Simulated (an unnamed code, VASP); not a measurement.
# Cross-check of Ga48O71 (V_O) between VASP and the unnamed code, part 2 of 2

Aim: how closely do two programs agree when they are given the same cell, functional and k mesh? Of the first pair: The structure shown is the start of the unnamed-code relaxation below; VASP solves that cell, so the two are compared at the walk's first step.

VASP 6.6.1 and the unnamed code.

So far. Step 3 (VASP: single point, PBEsol, start cell, pair 1): The run ends at a pressure of -0.57 GPa, with forces up to 2.0 eV/Å.

## 6. VASP: single point, PBEsol, relaxed atoms in a fixed cell, pair 2

Level of this step: PBEsol, spin-polarised from a ferromagnetic start; plane waves and PAW (Ga_d, O) (VASP).

The same cell, functional and mesh now go to VASP, with its own data sets.

File INCAR:

```
SYSTEM = Ga48O71
PREC = Accurate
ENCUT = 520
EDIFF = 1E-06
NELM = 200
ISMEAR = 0
SIGMA = 0.01
LREAL = Auto
ALGO = Normal
GGA = PS
NELECT = 1049
NBANDS = 608
ISPIN = 2
MAGMOM = 0 0 0 0 0 0 0 -0 0 0 0 0 0 0 0 0 0 -0 0 0 0 0 0 0.05 0 -0 0 0.01 0 -0 0 0 0 0 0 0 0 0 0 0 0 0 0 0.01 0 -0 0 0 0 0 0 0 0 0 0 0 0 0 0 0 0 0 0 0 0 0 0 -0 0 0.01 0 0 0 0.06 0 0 0 0 0 0.03 0 0 0 0.01 0 0 0.01 0 0 0.01 0 0.02 0 0 0 0 0.06 0 0 0 0 0 0 0 0 0 0.01 0 0 0.01 0 0 0.01 0 -0 0 0.01 0 0
LORBIT = 11
LWAVE = .FALSE.
LCHARG = .FALSE.
ISIF = 2
ISYM = 0
NUPDOWN = 1
LASPH = .TRUE.
GGA_COMPAT = .FALSE.
NCORE = 4
```

File POSCAR:

```
Ga48O71
1.0
   12.2779582000      0.0000000000      0.0078688700
    0.0000000000      9.1418946000      0.0000000000
   -2.7604537600      0.0000000000     11.2879152200
Ga O
48 71
Direct
    0.3415900000      0.0001600000      0.3424100000
    0.8409200000      0.1668200000      0.3435800000
[... 5 atom lines left out ...]
    0.5908800000      0.1676200000      0.3987000000
[... 1 atom line left out ...]
    0.8437500000      0.1649100000      0.8463700000
[... 1 atom line left out ...]
    0.6595300000      0.0001600000      0.6575400000
    0.4095400000      0.1663700000      0.6016500000
[... 3 atom lines left out ...]
    0.3408200000      0.3338300000      0.3423000000
    0.8417100000      0.5001500000      0.3409000000
[... 1 atom line left out ...]
    0.6589800000      0.3336800000      0.1572600000
[... 3 atom lines left out ...]
    0.5936700000      0.5001200000      0.3985600000
[... 1 atom line left out ...]
    0.8435800000      0.5001600000      0.8404400000
[... 1 atom line left out ...]
    0.6574400000      0.3199900000      0.6699400000
    0.4087200000      0.5001700000      0.6013100000
    0.9102700000      0.3334500000      0.6010100000
[... 1 atom line left out ...]
    0.5898300000      0.5001500000      0.8969300000
    0.3408300000      0.6664700000      0.3423100000
    0.8409300000      0.8334900000      0.3435800000
[... 1 atom line left out ...]
    0.6589800000      0.6666600000      0.1572600000
[... 3 atom lines left out ...]
    0.5908700000      0.8326800000      0.3987100000
[... 1 atom line left out ...]
    0.8437600000      0.8354300000      0.8463600000
[... 1 atom line left out ...]
    0.6574500000      0.6803400000      0.6699600000
    0.4095400000      0.8339600000      0.6016400000
    0.9102700000      0.6668500000      0.6010100000
[... 9 atom lines left out ...]
    0.6733100000      0.1671200000      0.2825100000
[... 11 atom lines left out ...]
    0.6740500000      0.1637700000      0.7859100000
[... 1 atom line left out ...]
    0.6656000000      0.1681900000      0.5569000000
[... 3 atom lines left out ...]
    0.5047800000      0.3349400000      0.3736100000
[... 5 atom lines left out ...]
    0.6732200000      0.5001700000      0.2788800000
[... 2 atom lines left out ...]
    0.3340200000      0.5001600000      0.4450300000
    0.8318900000      0.3353100000      0.4452600000
    0.0046600000      0.5001500000      0.8706400000
    0.5045900000      0.3331300000      0.8687600000
    0.4981500000      0.3346000000      0.6244500000
    0.9963900000      0.5001600000      0.6282000000
[... 1 atom line left out ...]
    0.8227700000      0.3374200000      0.7142600000
[... 1 atom line left out ...]
    0.6694800000      0.5001900000      0.7725400000
[... 2 atom lines left out ...]
    0.8341100000      0.3347700000      0.9429600000
[... 1 atom line left out ...]
    0.5048100000      0.6653200000      0.3737000000
[... 5 atom lines left out ...]
    0.6733000000      0.8332400000      0.2825100000
[... 3 atom lines left out ...]
    0.8319400000      0.6650000000      0.4452300000
[... 1 atom line left out ...]
    0.5046000000      0.6671600000      0.8687800000
    0.4981500000      0.6657300000      0.6244100000
[... 2 atom lines left out ...]
    0.8227900000      0.6628600000      0.7142800000
[... 1 atom line left out ...]
    0.6740500000      0.8365800000      0.7859100000
[... 1 atom line left out ...]
    0.6655700000      0.8321200000      0.5569100000
[... 1 atom line left out ...]
    0.8341300000      0.6655700000      0.9429500000
```

File KPOINTS:

```
Points of the shifted mesh
1
Reciprocal
 0.2500000000  0.2500000000  0.2500000000 1
```

PAW data sets: Ga_d and O (PBE family, release 64).

The run is started by

```sh
> mpirun -np 16 vasp_std
```

What it wrote:

```text
[banner, memory and clock lines left out]
running   16 mpi-ranks, on    1 nodes
[...]
[... a notice as in an earlier step ...]

 LDA part: xc-table for (Slater+PW92), standard interpolation
 POSCAR, INCAR and KPOINTS ok, starting setup
[...]
entering main loop
       N       E                     dE             d eps       ncg     rms          rms(c)
DAV:   1     0.243855481367E+05    0.24386E+05   -0.34720E+05  2432   0.317E+03
DAV:   2     0.550042041765E+04   -0.18885E+05   -0.17984E+05  2432   0.947E+02
DAV:   3    -0.470851045242E+02   -0.55475E+04   -0.52620E+04  3056   0.357E+02
DAV:   4    -0.796312035948E+03   -0.74923E+03   -0.73435E+03  2912   0.138E+02
DAV:   5    -0.856893107371E+03   -0.60581E+02   -0.60086E+02  3616   0.417E+01BRMIX: very serious problems
 the old and the new charge density differ
 old charge density:  1050.00000 new 1049.00000
    0.554E+01
DAV:   6    -0.761024284384E+03    0.95869E+02   -0.38191E+02  4344   0.656E+01    0.167E+01
DAV:   7    -0.763405870090E+03   -0.23816E+01   -0.48341E+01  2768   0.115E+01    0.118E+01
DAV:   8    -0.762674851298E+03    0.73102E+00   -0.88313E+00  3584   0.152E+01    0.375E+00
DAV:   9    -0.762353917287E+03    0.32093E+00   -0.22533E+00  3288   0.793E+00    0.142E+00
[...]
DAV:  18    -0.762383010159E+03   -0.11945E-05   -0.90531E-05  3608   0.378E-02    0.817E-03
DAV:  19    -0.762383011861E+03   -0.17022E-05   -0.35665E-05  3432   0.145E-02    0.603E-03
DAV:  20    -0.762383011390E+03    0.47125E-06   -0.20941E-06  1752   0.200E-02
   1 F= -.76238301E+03 E0= -.76238301E+03  d E =-.250861E-16  mag=     1.0000
```

From OUTCAR (step 6):

```text
 magnetization (x)
# of ion       s       p       d       tot
------------------------------------------
    1        0.000  -0.000   0.000   0.000
    2        0.001   0.000   0.000   0.001
    3        0.000   0.000   0.000   0.000
    4        0.000   0.000   0.000   0.000
    5        0.000  -0.000   0.000   0.000
    6        0.000  -0.000   0.000   0.000
[...]
117        0.001   0.010   0.000   0.011
  118        0.000   0.000   0.000   0.000
  119        0.000   0.001   0.000   0.001
--------------------------------------------------
tot          0.165   0.408   0.027   0.600
```

The run ends at a pressure of -0.92 GPa, with forces up to 0.034 eV/Å.

## 7. Differences

What differs besides the data sets and the points named for the pairs above, as far as they apply: site moments are counted in spheres of each program's own size. Total energies have different zeros and are not compared.

Compared:

| quantity | unnamed code | VASP | difference |
| --- | --- | --- | --- |
| total moment, fixed by the input (μB) | 1.00 | 1.00 | 0.00 |
| moment on Ga24 (μB) | 0.05 | 0.21 | -0.16 |
| moment on O74 (μB) | 0.06 | 0.06 | 0.00 |
| moment on O97 (μB) | 0.06 | 0.05 | 0.00 |

The cell carries a charge of +1 e against a uniform background, so its pressure also hangs on how the neutralising background is counted, and in a defect's cell a gap may be the spacing between its levels. The two runs ended with unlike total or site moments, perhaps in different magnetic states; the other differences may follow from that, so they don't measure the programs' precision.

## 8. Summary of results

```json
{
 "r.m.s. force difference (single point, PBEsol, start cell, pair 1)": "1.8 % of the r.m.s. force",
 "difference in moment on Ga24 (single point, PBEsol, relaxed atoms in a fixed cell, pair 2)": "-0.16 μB"
}
```

The r.m.s. force difference is 1.8 % of the r.m.s. force (single point, PBEsol, start cell, pair 1), within the 3 % picked in this series as the mark of a large difference. The runs of the single point, PBEsol, relaxed atoms in a fixed cell, pair 2 pair ended with unlike moments, so it says little about numerical agreement. What causes the difference of the single point, PBEsol, relaxed atoms in a fixed cell, pair 2 pair stays open here. How closely two codes agree says nothing of how well the functional describes the real material.

[Lines on the potential files, build, host, timing and source positions are cut from VASP's logs without a mark.]

[Logs are printed without paths, hosts, clocks, repeated set-up lines and the standing remarks that a program may print on its own settings, such as how far it seeks lower states.]

[Hosts, paths, dates, database ids (printed as entryN), source tags and the programs' standing remarks are cut or masked in the printed files.]

[VASP runs that did not converge can be left out without a line of their own.]
